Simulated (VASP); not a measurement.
# P2W (e600) (Cmc2_1) in VASP: single point with PBEsol

Aim: the single point of P2W (e600) with PBEsol.

All numbers are computed with VASP 6.6.1; they aren't measurements. Logs are shortened: lines on timing, memory, paths and dates and some standing lists are left out, and cuts for length are marked.

### Step 1. The crystal as given

Symmetry: Cmc2_1, No. 36, orthorhombic system. Conventional cell: a = 3.150 Å, b = 11.133 Å, c = 4.954 Å, α = 90.00°, β = 90.00°, γ = 90.00°. P (site symmetry m) has 1 P at 2.16 Å and 4 W at 2.47 to 2.48 Å as nearest neighbours. P (site symmetry m) is surrounded by 1 P at 2.16 Å and 3 W at 2.48 Å. W (site symmetry m) has 7 P at 2.47 to 2.48 Å as nearest neighbours.

### Step 2. Single point, PBEsol

INCAR reads:

```
  ALGO = Fast
  EDIFF = 1E-6
  ENCUT = 520
  GGA = PS
  ISIF = 2
  ISMEAR = 0
  LASPH = True
  LCHARG = True
  LELF = True
  LREAL = False
  LVHAR = True
  LWAVE = False
  NBANDS = 33
  NELM = 100
  PREC = Accurate
  SIGMA = 0.1
```

KPOINTS reads:

```
k-points
0
Gamma
  12 12 8
```

POSCAR reads:

```
P2W
1.0
    1.5747578038     -5.5663125625      0.0000000000
    1.5747578038      5.5663125625      0.0000000000
    0.0000000000      0.0000000000      4.9539831854
P W
4 2
Direct
    0.5700988089      0.4299011911      0.1172438748
    0.4299011911      0.5700988089      0.6172438748
    0.7030101699      0.2969898301      0.7994017639
    0.2969898301      0.7030101699      0.2994017639
    0.9068798603      0.0931201397      0.0003543614
    0.0931201397      0.9068798603      0.5003543614
```

Potentials or basis: VASP PAW PBE potentials, release 64 (P, W_sv).

Run with:

```console
$ cat potpaw_PBE.64/P/POTCAR potpaw_PBE.64/W_sv/POTCAR > POTCAR
$ mpirun -np 1 vasp_std > vasp.out
```

OUTCAR:

```text
EDIFF = 1E-6
   ENCUT = 520
   GGA = PS
   ISIF = 2
   ISMEAR = 0
   LASPH = True
   LREAL = False
   NELM = 100
   PREC = Accurate

 ion  position               nearest neighbor table
   1  0.570  0.430  0.117-   3 2.16   5 2.47   5 2.47   6 2.48   6 2.48   2 2.93   2 2.93
   2  0.430  0.570  0.617-   4 2.16   6 2.47   6 2.47   5 2.48   5 2.48   1 2.93   1 2.93
   3  0.703  0.297  0.799-   1 2.16   5 2.48   6 2.48   6 2.48
   4  0.297  0.703  0.299-   2 2.16   6 2.48   5 2.48   5 2.48
   5  0.907  0.093  0.000-   1 2.47   1 2.47   3 2.48   2 2.48   2 2.48   4 2.48   4 2.48   6 3.23
                             6 3.23
   6  0.093  0.907  0.500-   2 2.47   2 2.47   4 2.48   1 2.48   1 2.48   3 2.48   3 2.48   5 3.23
                             5 3.23

  LATTYP: Found a base centered orthorhombic cell.
 ALAT       =     3.1495156076
 B/A-ratio  =     3.5347102577
 C/A-ratio  =     1.5729349534

  Lattice vectors:

 A1 = (   1.5747578038,  -5.5663125625,   0.0000000000)
 A2 = (   1.5747578038,   5.5663125625,   0.0000000000)
 A3 = (   0.0000000000,   0.0000000000,   4.9539831854)

Analysis of symmetry for initial positions (statically):
=====================================================================
 Subroutine PRICEL returns:
 Original cell was already a primitive cell.

 Routine SETGRP: Setting up the symmetry group for a
 base centered orthorhombic supercell.

 Subroutine GETGRP returns: Found  4 space group operations
 (whereof  2 operations were pure point group operations)
 out of a pool of  8 trial point group operations.

The static configuration has the point symmetry C_1h.
 The point group associated with its full space group is C_2v.

Analysis of symmetry for dynamics (positions and initial velocities):
=====================================================================
 Subroutine PRICEL returns:
 Original cell was already a primitive cell.

 Routine SETGRP: Setting up the symmetry group for a
 base centered orthorhombic supercell.

 Subroutine GETGRP returns: Found  4 space group operations
 (whereof  2 operations were pure point group operations)
 out of a pool of  8 trial point group operations.

The dynamic configuration has the point symmetry C_1h.
 The point group associated with its full space group is C_2v.

 Subroutine INISYM returns: Found  4 space group operations
 (whereof  2 operations are pure point group operations),
 and found     1 'primitive' translations

----------------------------------------------------------------------------------------

                                     Primitive cell

  volume of cell :      86.8492

  direct lattice vectors                    reciprocal lattice vectors
     1.574757804 -5.566312563  0.000000000     0.317509143 -0.089826073  0.000000000
     1.574757804  5.566312563  0.000000000     0.317509143  0.089826073  0.000000000
     0.000000000  0.000000000  4.953983185     0.000000000  0.000000000  0.201857770

  length of vectors
     5.784781559  5.784781559  4.953983185     0.329970876  0.329970876  0.201857770

  position of ions in fractional coordinates (direct lattice)
     0.570098809  0.429901191  0.117243875
     0.429901191  0.570098809  0.617243875
     0.703010170  0.296989830  0.799401764
     0.296989830  0.703010170  0.299401764
     0.906879860  0.093120140  0.000354361
     0.093120140  0.906879860  0.500354361

  ion indices of the primitive-cell ions
   primitive index   ion index
                 1           1
                 2           2
                 3           3
                 4           4
                 5           5
                 6           6

----------------------------------------------------------------------------------------

 KPOINTS: k-points

Automatic generation of k-mesh.
 Grid dimensions read from file:
 generate k-points for:   12   12    8

 Generating k-lattice:

  Cartesian coordinates                     Fractional coordinates (reciprocal lattice)
     0.026459095 -0.007485506  0.000000000     0.083333333  0.000000000  0.000000000
     0.026459095  0.007485506  0.000000000     0.000000000  0.083333333  0.000000000
     0.000000000  0.000000000  0.025232221     0.000000000  0.000000000  0.125000000

  Length of vectors
     0.027497573  0.027497573  0.025232221

  Shift w.r.t. Gamma in fractional coordinates (k-lattice)
     0.000000000  0.000000000  0.000000000

 Subroutine IBZKPT returns following result:
 ===========================================

 Found    215 irreducible k-points:

 Following reciprocal coordinates:
            Coordinates               Weight
  0.000000  0.000000  0.000000      1.000000
  0.083333  0.000000  0.000000      4.000000
  0.166667 -0.000000  0.000000      4.000000
  0.250000  0.000000  0.000000      4.000000
  0.333333  0.000000  0.000000      4.000000
  0.416667  0.000000  0.000000      4.000000
[... 16 lines left out ...]
  0.500000  0.166667  0.000000      4.000000
 -0.416667  0.166667  0.000000      4.000000
 [... further k-points ...]
   k-points           NKPTS =    215   k-points in BZ     NKDIM =    215   number of bands    NBANDS=     33
   number of dos      NEDOS =    301   number of ions     NIONS =      6
   total plane-waves  NPLWV =  92160
   dimension x,y,z NGX =    48 NGY =   48 NGZ =   40
   dimension x,y,z NGXF=    96 NGYF=   96 NGZF=   80
   ions per type =               4   2
   NGX,Y,Z   is equivalent  to a cutoff of  13.79, 13.79, 13.42 a.u.
   NGXF,Y,Z  is equivalent  to a cutoff of  27.59, 27.59, 26.85 a.u.
 SYSTEM =  unknown system
   PREC   = accura    normal or accurate (medium, high low for compatibility)
   ISTART =      0    job   : 0-new  1-cont  2-samecut
   ICHARG =      2    charge: 1-file 2-atom 10-const
   ISPIN  =      1    spin polarized calculation?
   LNONCOLLINEAR =      F non collinear calculations
   LSORBIT =      F    spin-orbit coupling
   LASPH  =      T    aspherical Exc in radial PAW
   ENCUT  =  520.0 eV  38.22 Ry    6.18 a.u.  10.76 10.76  9.21*2*pi/ulx,y,z
   NELM   =    100;   NELMIN=  2; NELMDL= -5     # of ELM steps
   EDIFF  = 0.1E-05   stopping-criterion for ELM
   LREAL  =      F    real-space projection
   EDIFFG = 0.1E-04   stopping-criterion for IOM
   NSW    =      0    number of steps for IOM
   IBRION =     -1    ionic relax: 0-MD 1-quasi-New 2-CG
   NFREE  =      0    steps in history (QN), initial steepest desc. (CG)
   ISIF   =      2    stress and relaxation
   ISYM   =      2    0-nonsym 1-usesym 2-fastsym
   POTIM  = 0.5000    time-step for ionic-motion
   TEBEG  =    0.0;   TEEND  =   0.0 temperature during run
   PSTRESS=    0.0 pullay stress
   NELECT =      48.0000    total number of electrons
   NUPDOWN=      -1.0000    fix difference up-down
   EMIN   =  10.00;   EMAX   =-10.00  energy-range for DOS
   EFERMI =   0.00;   METHOD = LEGACY
   ISMEAR =     0;   SIGMA  =   0.10  broadening in eV -4-tet -1-fermi 0-gaus
   EFERMI_NEDOS =   21; number of points for ismear=-14 and -15
   IALGO  =     68    algorithm
   IMIX   =      4    mixing-type and parameters
     AMIX     =   0.40;   BMIX     =  1.00
     AMIX_MAG =   1.60;   BMIX_MAG =  1.00
  volume/ion in A,a.u.               =      14.47        97.68
  Fermi-wavevector in a.u.,A,eV,Ry     =   1.343486  2.538821 24.557914  1.804956
  Thomas-Fermi vector in A             =   2.471556
   LORBIT       =      0    0 simple, 1 ext, 2 COOP (PROOUT), +10 PAW based schemes
   GGA     = PS    functional components
   LHFCALC =     F    Hartree Fock is set to
   AEXX    =    0.0000 exact exchange contribution
   IVDW    =     0    specifies the selected vdW correction
   LEPSILON=     F    determine dielectric tensor
   LRPA    =     F    only Hartree local field effects (RPA)
 non-spin polarized calculation
 RMM-DIIS sequential band-by-band and
 Gauss-broadening in eV      SIGMA  =   0.10
  energy-cutoff  :      520.00
  volume of cell :       86.85
 maximum number of plane-waves:      2362
 NGX is ok and might be reduce to    48
   NGX = 21   NGY = 21   NGZ = 19

 number of electron      48.0000003 magnetization

 Free energy of the ion-electron system (eV)
  ---------------------------------------------------
  ext. energy  EPLUGINS =         0.00000000
  ---------------------------------------------------
  free energy    TOTEN  =       -53.52984280 eV

  energy without entropy =      -53.52421621  energy(sigma->0) =      -53.52702950

 E-fermi :  10.6135     XC(G=0): -12.3504

 val. band max:       10.6061508867   @ k =   0.4167   0.0000   0.1250
 cond. band min:      10.6154394680   @ k =   0.2500   0.2500   0.1250
 fundamental gap:      0.0092885813
 Fermi energy:        10.6135390943

 k-point     1 :       0.0000    0.0000    0.0000
  band No.  band energies     occupation
      1     -63.4176      2.00000
      2     -63.4106      2.00000
      3     -27.7453      2.00000
      4     -27.7320      2.00000
      5     -27.7264      2.00000
      6     -27.6812      2.00000
[... 25 lines left out ...]
     32      16.0040      0.00000
     33      16.1855      0.00000

 k-point     2 :       0.0833    0.0000    0.0000
  band No.  band energies     occupation
      1     -63.4169      2.00000
      2     -63.4099      2.00000
      3     -27.7642      2.00000
      4     -27.7444      2.00000
      5     -27.7294      2.00000
      6     -27.6787      2.00000
[... 25 lines left out ...]
     32      15.5594      0.00000
     33      16.1740      0.00000

 k-point     3 :       0.1667   -0.0000    0.0000
  band No.  band energies     occupation
      1     -63.4150      2.00000
      2     -63.4081      2.00000
      3     -27.8155      2.00000
      4     -27.7932      2.00000
      5     -27.7225      2.00000
      6     -27.6721      2.00000
[... 25 lines left out ...]
     32      15.2423      0.00000
     33      15.8915      0.00000

 k-point     4 :       0.2500    0.0000    0.0000
  band No.  band energies     occupation
      1     -63.4124      2.00000
      2     -63.4055      2.00000
      3     -27.8847      2.00000
      4     -27.8592      2.00000
      5     -27.7131      2.00000
      6     -27.6631      2.00000
[... 25 lines left out ...]
     32      14.5610      0.00000
     33      15.8530      0.00000

 k-point     5 :       0.3333    0.0000    0.0000
  band No.  band energies     occupation
      1     -63.4098      2.00000
      2     -63.4030      2.00000
      3     -27.9531      2.00000
      4     -27.9245      2.00000
      5     -27.7036      2.00000
      6     -27.6541      2.00000
[... 604 lines left out ...]
 k-point    22 :       0.4167    0.1667    0.0000
  band No.  band energies     occupation
      1     -63.4079      2.00000
      2     -63.4011      2.00000
      3     -28.0027      2.00000
      4     -27.9718      2.00000
      5     -27.6963      2.00000
      6     -27.6468      2.00000
[... 25 lines left out ...]
     32      15.4317      0.00000
     33      15.6631      0.00000

 k-point    23 :       0.5000    0.1667    0.0000
  band No.  band energies     occupation
      1     -63.4098      2.00000
      2     -63.4030      2.00000
      3     -27.9532      2.00000
      4     -27.9244      2.00000
      5     -27.7029      2.00000
      6     -27.6527      2.00000
[... 25 lines left out ...]
     32      15.0456      0.00000
     33      15.9936      0.00000

 k-point    24 :      -0.4167    0.1667    0.0000
  band No.  band energies     occupation
      1     -63.4124      2.00000
      2     -63.4055      2.00000
      3     -27.8849      2.00000
      4     -27.8591      2.00000
      5     -27.7121      2.00000
      6     -27.6612      2.00000
[... 25 lines left out ...]
     32      14.9972      0.00000
     33      16.2271      0.00000

 [... further k-points ...]

------------------------ aborting loop because EDIFF is reached ----------------------------------------

  FORCE on cell =-STRESS in cart. coord.  units (eV):
  Direction    XX          YY          ZZ          XY          YZ          ZX
  --------------------------------------------------------------------------------------
  -------------------------------------------------------------------------------------
  Total        0.1978125      0.1594620      0.1354717      0.0000000      0.0000000      0.0000000
  in kB        3.6492055      2.9417238      2.4991557      0.0000000      0.0000000      0.0000000
  external PRESSURE =       3.0300283 kB  Pullay stress =       0.0000000 kB

 VOLUME and BASIS-vectors are now :
 -----------------------------------------------------------------------------
  energy-cutoff  :      520.00
  volume of cell :       86.85
      direct lattice vectors                 reciprocal lattice vectors
     1.574757804 -5.566312563  0.000000000     0.317509143 -0.089826073  0.000000000
     1.574757804  5.566312563  0.000000000     0.317509143  0.089826073  0.000000000
     0.000000000  0.000000000  4.953983185     0.000000000  0.000000000  0.201857770

 POSITION                                       TOTAL-FORCE (eV/Angst)
 -----------------------------------------------------------------------------------
      1.57476     -0.78038      0.58082         0.000000     -0.023381     -0.018923
      1.57476      0.78038      3.05782         0.000000      0.023381     -0.018923
      1.57476     -2.26004      3.96022         0.000000      0.008906      0.016037
      1.57476      2.26004      1.48323         0.000000     -0.008906      0.016037
      1.57476     -4.52964      0.00176         0.000000      0.004225      0.002886
      1.57476      4.52964      2.47875         0.000000     -0.004225      0.002886
 -----------------------------------------------------------------------------------
    total drift:                                0.000000      0.000000      0.000120

  FREE ENERGIE OF THE ION-ELECTRON SYSTEM (eV)
  ---------------------------------------------------
  free  energy   TOTEN  =       -53.5298428002 eV

  energy  without entropy=      -53.5242162081  energy(sigma->0) =      -53.52702950
```

Run time: 10 min. Hardware: 1 thread of Intel Xeon 6975P-C (Granite Rapids), shared host; peak memory 0.64 GiB.

Results:

```
Free energy            : -53.5298 eV
Pressure               : 0.3 GPa
Largest force          : 0.030 eV/Å
Band gap on the k mesh : none (metal or under the smearing width)
```

Forces in eV/Å, atoms in the order of the input:
```
P    0.000 -0.023 -0.019
P    0.000  0.023 -0.019
P    0.000  0.009  0.016
P    0.000 -0.009  0.016
W    0.000  0.004  0.003
W    0.000 -0.004  0.003
```

Caveat: the PAW data sets were made with another functional, which shifts forces and pressure a little.
